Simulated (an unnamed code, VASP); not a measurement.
**Ag2S (Ag2S alpha) in two plane-wave programs**

One calculation is typed for both programs; each brings its own data sets. How far apart do they land? The cell is taken from a series of runs on this material, whose earlier steps may have relaxed, scaled, displaced or heated it; both programs get it as it stands.

Program: the unnamed code. Level of theory: plane waves, with VASP 6.6.1 beside it; PBEsol. Results are calculated unless marked as measured.

## 1. Set-up

It takes space group P2_1/c (No. 14, monoclinic). The conventional cell has a = 4.231 Å, b = 6.930 Å, c = 8.290 Å, α = 90.00°, β = 110.70°, γ = 90.00°. Nearest to Ag lie 3 S at 2.48 to 3.03 Å. Ag has 4 S at 2.55 to 2.99 Å nearest. Nearest to S lie 7 Ag at 2.48 to 3.03 Å. Farther neighbours and most contacts between anions are not listed.

Coordinates:

```cif
data_structure
_symmetry_space_group_name_H-M 'P 1'
_symmetry_Int_Tables_number 1
_cell_length_a 4.2310
_cell_length_b 6.9300
_cell_length_c 8.2904
_cell_angle_alpha 90.000
_cell_angle_beta 110.698
_cell_angle_gamma 90.000
_cell_volume 227.39
loop_
_atom_site_label
_atom_site_type_symbol
_atom_site_fract_x
_atom_site_fract_y
_atom_site_fract_z
_atom_site_occupancy
Ag1 Ag 0.45620 0.98310 0.69250 1
Ag2 Ag 0.54380 0.48310 0.80750 1
Ag3 Ag 0.54380 0.01690 0.30750 1
Ag4 Ag 0.45620 0.51690 0.19250 1
Ag5 Ag 0.85350 0.67870 0.56380 1
Ag6 Ag 0.14650 0.17870 0.93620 1
Ag7 Ag 0.14650 0.32130 0.43620 1
Ag8 Ag 0.85350 0.82130 0.06380 1
S9 S 0.23880 0.76200 0.86940 1
S10 S 0.76120 0.26200 0.63060 1
S11 S 0.76120 0.23800 0.13060 1
S12 S 0.23880 0.73800 0.36940 1
```

## 2. VASP: single point, PBEsol

A single point takes one fixed geometry, so differences don't come from the geometry; what else differs is listed under the comparison.

Lines of VASP's logs that name or quote its potential files are left out.

Input file INCAR:

```
SYSTEM = Ag2S
PREC = Accurate
ENCUT = 400
EDIFF = 1E-06
NELM = 120
ISMEAR = 0
SIGMA = 0.01
LREAL = .FALSE.
ALGO = Normal
GGA = PS
NBANDS = 69
LASPH = .TRUE.
LORBIT = 11
LWAVE = .FALSE.
LCHARG = .FALSE.
ISIF = 2
GGA_COMPAT = .FALSE.
EFERMI = MIDGAP
KPAR = 2
```

Input file POSCAR:

```
Ag2S
1.0
    4.2310000000      0.0000000000      0.0000000000
    0.0000000000      6.9300000000      0.0000000000
   -2.9302236439      0.0000000000      7.7552644279
Ag S
8 4
Direct
    0.4562000000      0.9831000000      0.6925000000
    0.5438000000      0.4831000000      0.8075000000
    0.5438000000      0.0169000000      0.3075000000
    0.4562000000      0.5169000000      0.1925000000
    0.8535000000      0.6787000000      0.5638000000
    0.1465000000      0.1787000000      0.9362000000
    0.1465000000      0.3213000000      0.4362000000
    0.8535000000      0.8213000000      0.0638000000
    0.2388000000      0.7620000000      0.8694000000
    0.7612000000      0.2620000000      0.6306000000
    0.7612000000      0.2380000000      0.1306000000
    0.2388000000      0.7380000000      0.3694000000
```

Input file KPOINTS:

```
Automatic mesh
0
Gamma
5 3 3
0 0 0
```

Potentials, in the order of the species: Ag and S (PBE family, release 64).

Run with:

```sh
$ mpirun -np 2 vasp_std
```

Numbers of over 12 decimals in the logs are rounded to 6 here.

Log:

```text
[banner, memory and clock lines left out]
running    2 mpi-ranks, on    1 nodes
 distrk:  each k-point on    1 cores,    2 groups
 distr:  one band on    1 cores,    1 groups

 POSCAR found type information on POSCAR AgS
 POSCAR found :  2 types and      12 ions
|                                                                             |
|               ----> ADVICE to this user running VASP <----                  |
|                                                                             |
|     You enforced a specific xc type in the INCAR file but a different       |
|     [... a line on the potential file left out ...]
|     I HOPE YOU KNOW WHAT YOU ARE DOING!                                     |
|                                                                             |

 LDA part: xc-table for (Slater+PW92), standard interpolation
 POSCAR, INCAR and KPOINTS ok, starting setup
 FFT: planning ... GRIDC
 FFT: planning ... GRID_SOFT
 FFT: planning ... GRID
 WAVECAR not read
 entering main loop
       N       E                     dE             d eps       ncg     rms          rms(c)
DAV:   1     0.649688901981E+03    0.64969E+03   -0.47419E+04  2208   0.126E+03
DAV:   2    -0.114767634855E+02   -0.66117E+03   -0.62834E+03  2344   0.305E+02
DAV:   3    -0.465988337977E+02   -0.35122E+02   -0.34389E+02  2520   0.673E+01
DAV:   4    -0.472516649419E+02   -0.65283E+00   -0.64974E+00  2430   0.980E+00
DAV:   5    -0.472619130390E+02   -0.10248E-01   -0.10245E-01  2450   0.121E+00    0.215E+01
DAV:   6    -0.440838871604E+02    0.31780E+01   -0.12420E+01  2520   0.214E+01    0.158E+01
DAV:   7    -0.441615686129E+02   -0.77681E-01   -0.19179E+00  2333   0.498E+00    0.747E+00
DAV:   8    -0.441140570617E+02    0.47512E-01   -0.11059E-01  2383   0.148E+00    0.144E+00
DAV:   9    -0.441087340952E+02    0.53230E-02   -0.19804E-02  2391   0.942E-01    0.376E-01
DAV:  10    -0.441088536787E+02   -0.11958E-03   -0.38509E-03  2409   0.248E-01    0.180E-01
DAV:  11    -0.441088297261E+02    0.23953E-04   -0.29933E-04  2394   0.119E-01    0.559E-02
DAV:  12    -0.441088306528E+02   -0.92673E-06   -0.42180E-05  2356   0.221E-02    0.123E-02
DAV:  13    -0.441088310740E+02   -0.42111E-06   -0.21032E-06  1535   0.779E-03
   1 F= -.44108831E+02 E0= -.44108831E+02  d E =0.000000E+00
```

Parts of OUTCAR (step 2):

```text
ion  position               nearest neighbor table
   1  0.456  0.983  0.693-  10 2.48   9 2.51  12 3.03   6 3.08   5 3.11   7 3.12   8 3.15   5 3.19
                             6 3.21   3 3.35   2 3.58   2 3.58
   2  0.544  0.483  0.807-   9 2.48  10 2.51  11 3.03   5 3.08   6 3.11   8 3.12   7 3.15   6 3.19
                             5 3.21   4 3.35   1 3.58   1 3.58
   3  0.544  0.017  0.307-  12 2.48  11 2.51  10 3.03   8 3.08   7 3.11   5 3.12   6 3.15   7 3.19
                             8 3.21   1 3.35   4 3.58   4 3.58
   4  0.456  0.517  0.193-  11 2.48  12 2.51   9 3.03   7 3.08   8 3.11   6 3.12   5 3.15   8 3.19
                             7 3.21   2 3.35   3 3.58   3 3.58
   5  0.853  0.679  0.564-   9 2.55  12 2.56  12 2.70  10 2.99   2 3.08   1 3.11   7 3.12   3 3.12
                             4 3.15   1 3.19   2 3.21
   6  0.147  0.179  0.936-  10 2.55  11 2.56  11 2.70   9 2.99   1 3.08   2 3.11   8 3.12   4 3.12
                             3 3.15   2 3.19   1 3.21
   7  0.147  0.321  0.436-  11 2.55  10 2.56  10 2.70  12 2.99   4 3.08   3 3.11   5 3.12   1 3.12
                             2 3.15   3 3.19   4 3.21
   8  0.853  0.821  0.064-  12 2.55   9 2.56   9 2.70  11 2.99   3 3.08   4 3.11   6 3.12   2 3.12
                             1 3.15   4 3.19   3 3.21
   9  0.239  0.762  0.869-   2 2.48   1 2.51   5 2.55   8 2.56   8 2.70   6 2.99   4 3.03
  10  0.761  0.262  0.631-   1 2.48   2 2.51   6 2.55   7 2.56   7 2.70   5 2.99   3 3.03
  11  0.761  0.238  0.131-   4 2.48   3 2.51   7 2.55   6 2.56   6 2.70   8 2.99   2 3.03
  12  0.239  0.738  0.369-   3 2.48   4 2.51   8 2.55   5 2.56   5 2.70   7 2.99   1 3.03

  LATTYP: Found a simple monoclinic cell.
 ALAT       =     4.2310000000
 B/A-ratio  =     1.6379106594
 C/A-ratio  =     1.8585668205
 COS(beta)  =    -0.1654174909

 Subroutine GETGRP returns: Found  4 space group operations
 (whereof  2 operations were pure point group operations)

The static configuration has the point symmetry S_2 .
 The point group associated with its full space group is C_2h.

 Found     16 irreducible k-points:

   k-points           NKPTS =     16   k-points in BZ     NKDIM =     16   number of bands    NBANDS=     69

   dimension x,y,z NGX =    28 NGY =   48 NGZ =   54
   dimension x,y,z NGXF=    56 NGYF=   96 NGZF=  108

   ENCUT  =  400.0 eV  29.40 Ry    5.42 a.u.   6.90 11.30 13.52*2*pi/ulx,y,z

   NELECT =     112.0000    total number of electrons

 k-points in reciprocal lattice and weights: Automatic mesh
   0.00000000  0.00000000  0.00000000       0.022
   0.20000000  0.00000000 -0.00000000       0.044
   0.40000000  0.00000000 -0.00000000       0.044
   0.00000000  0.33333333  0.00000000       0.044
   0.20000000  0.33333333 -0.00000000       0.089
   0.40000000  0.33333333 -0.00000000       0.089
   0.00000000  0.00000000  0.33333333       0.044
   0.20000000  0.00000000  0.33333333       0.044
   0.40000000  0.00000000  0.33333333       0.044
[...]
-0.40000000  0.33333333  0.33333333       0.089
  -0.20000000  0.33333333  0.33333333       0.089

 average (electrostatic) potential at core
       1 -72.1256       2 -72.1256       3 -72.1256       4 -72.1256       5 -72.1134
       6 -72.1134       7 -72.1134       8 -72.1134       9 -85.4446      10 -85.4446
      11 -85.4446      12 -85.4446

 E-fermi :   6.4074

 k-point     1 :       0.0000    0.0000    0.0000
  band No.  band energies     occupation
    ...
     52       5.3558      2.00000
     53       5.3683      2.00000
     54       5.5243      2.00000
     55       5.9931      2.00000
     56       6.0818      2.00000
     57       6.7187      0.00000
     58       7.0478      0.00000
     59       8.5100      0.00000
     60       9.0160      0.00000
     61       9.0927      0.00000
    ...

 k-point     2 :       0.2000    0.0000   -0.0000
  band No.  band energies     occupation
    ...
     52       4.9827      2.00000
     53       5.1349      2.00000
     54       5.2746      2.00000
     55       5.3403      2.00000
     56       6.0961      2.00000
     57       7.3005      0.00000
     58       8.4022      0.00000
     59       8.7067      0.00000
     60       9.2946      0.00000
     61       9.6293      0.00000
    ...

 k-point     3 :       0.4000    0.0000   -0.0000
  band No.  band energies     occupation
    ...
     52       4.9771      2.00000
     53       5.0455      2.00000
     54       5.1279      2.00000
     55       5.6219      2.00000
     56       5.9952      2.00000
     57       7.5140      0.00000
     58       8.0086      0.00000
     59       8.1567      0.00000
     60       8.2905      0.00000
     61       9.1929      0.00000
    ...

  Total       -4.7236503     -4.6301162     -5.9748752      0.0000000      0.0000000      0.6160054
  in kB      -33.2824628    -32.6234283    -42.0984934      0.0000000      0.0000000      4.3403245
  external PRESSURE =     -36.0014615 kB  Pullay stress =       0.0000000 kB

  energy-cutoff  :      400.00
  volume of cell :      227.39
      direct lattice vectors                 reciprocal lattice vectors
     4.231000000  0.000000000  0.000000000     0.236350745  0.000000000  0.089301989
     0.000000000  6.930000000  0.000000000     0.000000000  0.144300144  0.000000000
    -2.930223644  0.000000000  7.755264428     0.000000000  0.000000000  0.128944668

 POSITION                                       TOTAL-FORCE (eV/Angst)
 -----------------------------------------------------------------------------------
     -0.09900      6.81288      5.37052        -0.014645     -0.020912      0.138340
     -0.06534      3.34788      6.26238         0.014645     -0.020912     -0.138340
      1.39977      0.11712      2.38474         0.014645      0.020912     -0.138340
      1.36611      3.58212      1.49289        -0.014645      0.020912      0.138340
      1.95910      4.70339      4.37242        -0.004170      0.066568      0.004180
     -2.12343      1.23839      7.26048         0.004170      0.066568     -0.004180
     -0.65832      2.22661      3.38285         0.004170     -0.066568     -0.004180
      3.42421      5.69161      0.49479        -0.004170     -0.066568      0.004180
     -1.53717      5.28066      6.74243         0.223975      0.073473     -0.152920
      1.37284      1.81566      4.89047        -0.223975      0.073473      0.152920
      2.83795      1.64934      1.01284        -0.223975     -0.073473      0.152920
     -0.07206      5.11434      2.86479         0.223975     -0.073473     -0.152920
 -----------------------------------------------------------------------------------
    total drift:                                0.000000      0.000000      0.000000

  FREE ENERGIE OF THE ION-ELECTRON SYSTEM (eV)
  ---------------------------------------------------
  free  energy   TOTEN  =       -44.1088310740 eV

  energy  without entropy=      -44.1088310740  energy(sigma->0) =      -44.10883107

 total charge
# of ion       s       p       d       tot
------------------------------------------
    1        0.342   0.234   9.223   9.799
    2        0.342   0.234   9.223   9.799
    3        0.342   0.234   9.223   9.799
    4        0.342   0.234   9.223   9.799
    5        0.321   0.248   9.228   9.797
    6        0.321   0.248   9.228   9.797
    7        0.321   0.248   9.228   9.797
    8        0.321   0.248   9.228   9.797
    9        1.340   2.272   0.000   3.612
   10        1.340   2.272   0.000   3.612
   11        1.340   2.272   0.000   3.612
   12        1.340   2.272   0.000   3.612
--------------------------------------------------
tot          8.010  11.015  73.805  92.830

[... 3 further parts left out ...]
```

The run ends at a pressure of -3.60 GPa, with forces up to 0.28 eV/Å.

## 3. The unnamed code: single point, PBEsol

The unnamed code runs on its PAW soft_1 files.

The same cell, functional and mesh now go to the unnamed code, which takes its cutoff from its data sets.

Input file input.yaml:

```yaml
crystal:
  lattice:
    - [4.231, 0.0, 0.0]
    - [0.0, 6.93, 0.0]
    - [-2.9302236439, 0.0, 7.7552644279]
  atoms:
    - { symbol: Ag, position: [0.4562, 0.9831, 0.6925] }
    - { symbol: Ag, position: [0.5438, 0.4831, 0.8075] }
    - { symbol: Ag, position: [0.5438, 0.0169, 0.3075] }
    - { symbol: Ag, position: [0.4562, 0.5169, 0.1925] }
    - { symbol: Ag, position: [0.8535, 0.6787, 0.5638] }
    - { symbol: Ag, position: [0.1465, 0.1787, 0.9362] }
    - { symbol: Ag, position: [0.1465, 0.3213, 0.4362] }
    - { symbol: Ag, position: [0.8535, 0.8213, 0.0638] }
    - { symbol: S, position: [0.2388, 0.762, 0.8694] }
    - { symbol: S, position: [0.7612, 0.262, 0.6306] }
    - { symbol: S, position: [0.7612, 0.238, 0.1306] }
    - { symbol: S, position: [0.2388, 0.738, 0.3694] }
kpoints:
  mp_grid: { grid: [5, 3, 3] }
scf:
  occupations: { method: fixed }
hamiltonian:
  xc: pbesol
  pseudopotentials: { kind: paw, paw: { folder: soft_1 }, xc_functional: pbe }
output:
  optics:
    e_range: [0, 8]
    de: 0.025
    sigma: 0.1
    nscf_kmesh: { grid: [4, 3, 2] }
    kdotp_interpolation: "off"
    bands: { spectra_wanted_up_to: 8 }
```

Run with:

```sh
$ dft run input.yaml --threads 4 --pin off --max-ram 16384MiB --backend cpu --events-out ev --progress --plain --runs-dir out
```

Log:

```text
Engine: dft, aarch64-unknown-linux-gnu
Pseudopotentials: kind: paw
Pseudopotential: Ag, paw, valence charge 19, recommended cutoff 420 eV (normal), soft_1/Ag.paw
Pseudopotential: S, paw, valence charge 6, recommended cutoff 420 eV (normal), soft_1/S.paw
Functional definition: PBEsol
  exchange = pbesol_x
  correlation = pbesol_c
Crystal: 12 atoms, lattice volume = 227.391 Å³
Basis set: ecut = 420 eV, 4439 PW (Γ)
Bands: 106, of which v1, the nominal top of the filled ones, is band 88 counted from 1 (87 counted from 0)
Symmetry: 4 space group operations
Space group: P21/c (ITA 14), of the structure as read, at distance tolerance 6.1e-5 Å
k-points: 16 of 45
Non-local potential: Ag, projectors of the file, l = 0: 3, l = 1: 2, l = 2: 2, l = 3: 1
Non-local potential: S, projectors of the file, l = 0: 2, l = 1: 2, l = 2: 1
PAW form: soft (Blöchl's): semilocal exchange-correlation on the pseudo side does not see the compensation charge
PAW frozen core: Ag, regenerated for the run's functional, and the local potential with it (the file was generated under x = pbe(κ = 0.804, μ = 0.219515), c = pbe(β = 0.066725))
PAW frozen core: S, regenerated for the run's functional, and the local potential with it (the file was generated under x = pbe(κ = 0.804, μ = 0.219515), c = pbe(β = 0.066725))
PAW one-centre angular grid: Ag, 590 points (default); XC on 64 Gauss nodes
PAW one-centre angular grid: S, 110 points (default); XC on 64 Gauss nodes
Initial density: superposition of atomic densities (chi_scale 0.1, normalization cell, long waves kept (reshape's long-wave potential 0.00 eV rms))
Initial wavefunctions: pseudopotential atomic-orbital guess
Functional: x = pbesol(κ = 0.804, μ = 0.123457), c = pbesol(β = 0.046)
SCF iter   1: F=—  HF=-63718.683879 eV  |F-HF|=—  |Δ(HF+E_count)|=         —  Δρ=3.07e-2  dr2=2.37e0  ethr=3.10e-3  ⟨swp⟩=5.1  Hψ=5437  notcnv=0  defer=247
preconditioner: auto → Resta (q_TF=auto, 2.614 Å⁻¹)  ε∞=9.6  [insulator: Δε(μ)=0.633 eV  Ē_g=8.877 eV  n_scr=72 (ndim 8)  ℏωp=26.1 eV  f_vac=0.000  ε∞_Penn≈9.6]
SCF iter   2: F=—  HF=-63718.191709 eV  |F-HF|=—  |Δ(HF+E_count)|=   4.92e-1  Δρ=1.21e-2  dr2=2.78e-1  ethr=1.35e-3  ⟨swp⟩=2.5  Hψ=2699  notcnv=0  defer=253
SCF iter   3: F=—  HF=-63718.106169 eV  |F-HF|=—  |Δ(HF+E_count)|=   8.55e-2  Δρ=5.00e-3  dr2=5.33e-2  ethr=1.58e-4  ⟨swp⟩=2.1  Hψ=1916  notcnv=0  defer=255
SCF iter   4: F=—  HF=-63718.092692 eV  |F-HF|=—  |Δ(HF+E_count)|=   1.35e-2  Δρ=1.22e-3  dr2=2.16e-3  ethr=3.03e-5  ⟨swp⟩=2.0  Hψ=2404  notcnv=0  defer=255
SCF iter   5: F=—  HF=-63718.092805 eV  |F-HF|=—  |Δ(HF+E_count)|=   1.13e-4  Δρ=1.84e-4  dr2=9.74e-5  ethr=1.23e-6  ⟨swp⟩=2.4  Hψ=2653  notcnv=0  defer=255
SCF iter   6: F=—  HF=-63718.092802 eV  |F-HF|=—  |Δ(HF+E_count)|=   3.02e-6  Δρ=8.56e-5  dr2=1.65e-5  ethr=5.53e-8  ⟨swp⟩=2.0  Hψ=2528  notcnv=0  defer=209
SCF iter   7: F=—  HF=-63718.092813 eV  |F-HF|=—  |Δ(HF+E_count)|=   1.14e-5  Δρ=3.76e-5  dr2=3.46e-6  ethr=9.40e-9  ⟨swp⟩=2.0  Hψ=2703  notcnv=0  defer=209
SCF iter   8: F=—  HF=-63718.092962 eV  |F-HF|=—  |Δ(HF+E_count)|=   1.49e-4  Δρ=8.55e-6  dr2=2.51e-7  ethr=1.96e-9  ⟨swp⟩=2.0  Hψ=2227  notcnv=0  defer=209
SCF iter   9: F=—  HF=-63718.092962 eV  |F-HF|=—  |Δ(HF+E_count)|=   2.22e-8  Δρ=1.93e-6  dr2=1.18e-8  ethr=1.43e-10  ⟨swp⟩=2.0  Hψ=2317  notcnv=0  defer=209
SCF iter  10: F=—  HF=-63718.092962 eV  |F-HF|=—  |Δ(HF+E_count)|=   1.54e-9  Δρ=4.83e-7  dr2=6.83e-10  ethr=6.73e-12  ⟨swp⟩=2.0  Hψ=2382  notcnv=0  defer=209
SCF iter  11: F=—  HF=-63718.092962 eV  |F-HF|=—  |Δ(HF+E_count)|=  8.73e-11  Δρ=1.24e-7  dr2=4.31e-11  ethr=1.00e-12  ⟨swp⟩=2.5  Hψ=2279  notcnv=0  defer=209
SCF iter  12: F=-63718.092962 eV  HF=-63718.092962 eV  |F-HF|=7.28e-12  |Δ(HF+E_count)|=  7.28e-12  Δρ=3.99e-8  dr2=4.11e-12  ethr=1.00e-12  ⟨swp⟩=11.4  Hψ=7786  notcnv=0
SCF 1 converged in 12 iterations: F = -63718.092962 eV  dr2 = 4.11e-12
  greatest PAW one-centre occupation: 1.001 electrons in one spin orbital (limit 2), on the Ag atom at site 3 (counted from 0), in its partial waves of l = 0
NSCF: frozen V_eff on 12 k-points
NSCF: frozen V_eff on 1 k-points
[...]
SCF converged after 12 iterations
Free energy (F): -63718.092962 eV
Harris-Foulkes:  -63718.092962 eV  (|F-HF|=7.28e-12)
Internal energy: -63718.092962 eV  (E = F + TS)
E sigma→0 (E₀):  -63718.092962 eV
Fermi energy:    11.832434 eV
--- Per-component energies (eV) ---
  E_band       = -2461.940680
  E_kinetic    = 4158.435615
  E_local      = -21358.787086  (includes V_loc(G=0)·N_el)
  E_nonlocal   = 423.834771
  E_hartree    = 10143.845539
  E_xc         = -1606.879465
  E_vxc        = -1924.633099  (∫ρ·V_xc dr)
  E_paw        = -33479.637962  (= ΣΔE_a)
  E_vpaw       = -4048.484682  (= ΣTr[D̂ρ^β])
  E_aug_tail   = 0.002944  (compensation charges beyond the density's cutoff)
  E_ewald      = -22001.737038
  E_core_change = 2.829718  (= ΣΔE_core)
  E_smearing   = -0.000000  (= −TS)
  E_closure    = 0.000000  (closes the sum)
  Σ components = -63718.092962   (vs F -63718.092962, Δ=0.00e0)
--- Band table (eV; the first three rows and the last of 16) ---
  k-point 0: bands = [... 84 lower, 11.1052, 11.2612, 11.7293, 11.8176, 12.4467, 12.7710, 14.2356, 14.7373, ... 14 higher]
  k-point 1: bands = [... 84 lower, 11.0904, 11.2347, 11.4198, 11.6456, 12.9803, 13.6209, 13.7484, 14.6652, ... 14 higher]
  k-point 2: bands = [... 84 lower, 11.2114, 11.3457, 11.7221, 11.7711, 12.9548, 13.1418, 13.1448, 13.5648, ... 14 higher]
  k-point 15: bands = [... 84 lower, 10.8347, 10.9169, 11.2679, 11.5120, 13.8968, 14.1700, 14.6817, 14.9283, ... 14 higher]
```

Elapsed: 37 s, on 4 threads of Arm Neoverse V1, shared host; peak memory 1.2 GiB.

The column dr2 measures how far the density is from self-consistency, as an energy; F and HF (Harris–Foulkes) agree once it is small.

## 4. Side by side

Known differences besides the potentials themselves: fixed occupations in the unnamed code, narrow Gaussian smearing in VASP; the data sets hold 176 valence electrons in the unnamed code (on its PAW soft_1 files) and 112 in VASP; the cutoff is 420 eV in the unnamed code and 400 eV in VASP; the unnamed code makes its cores anew for this functional, VASP keeps those of its PBE data sets. Total energies have different zeros and are not compared.

The two programs side by side:

```
              quantity  unnamed  VASP  difference
gap on the k mesh (eV)   0.614  0.623      -0.008
```

A gap on the mesh is an upper bound, since the band edges may lie between its points.

## 5. Summary of results

```yaml
difference_in_gap_on_the_k_mesh_single_point_pbesol: -0.0084 eV
```

**Reading.** The difference in gap on the k mesh is -0.0084 eV (single point, PBEsol), within the 0.08 eV picked in this series as the mark of a large difference. The data sets hold unlike numbers of valence electrons (176 in the unnamed code and 112 in VASP), so part of the differences may come from the potentials. How closely two codes agree says nothing of how well the functional describes the real material.

[Lines on the potential files, build, host, timing and source positions are cut from VASP's logs without a mark.]

[Logs are printed without paths, hosts, clocks, repeated set-up lines and the standing remarks that a program may print on its own settings, such as how far it seeks lower states.]

[Hosts, paths, dates, database ids (printed as entryN), source tags and the programs' standing remarks are cut or masked in the printed files.]

[VASP runs that did not converge can be left out without a line of their own.]
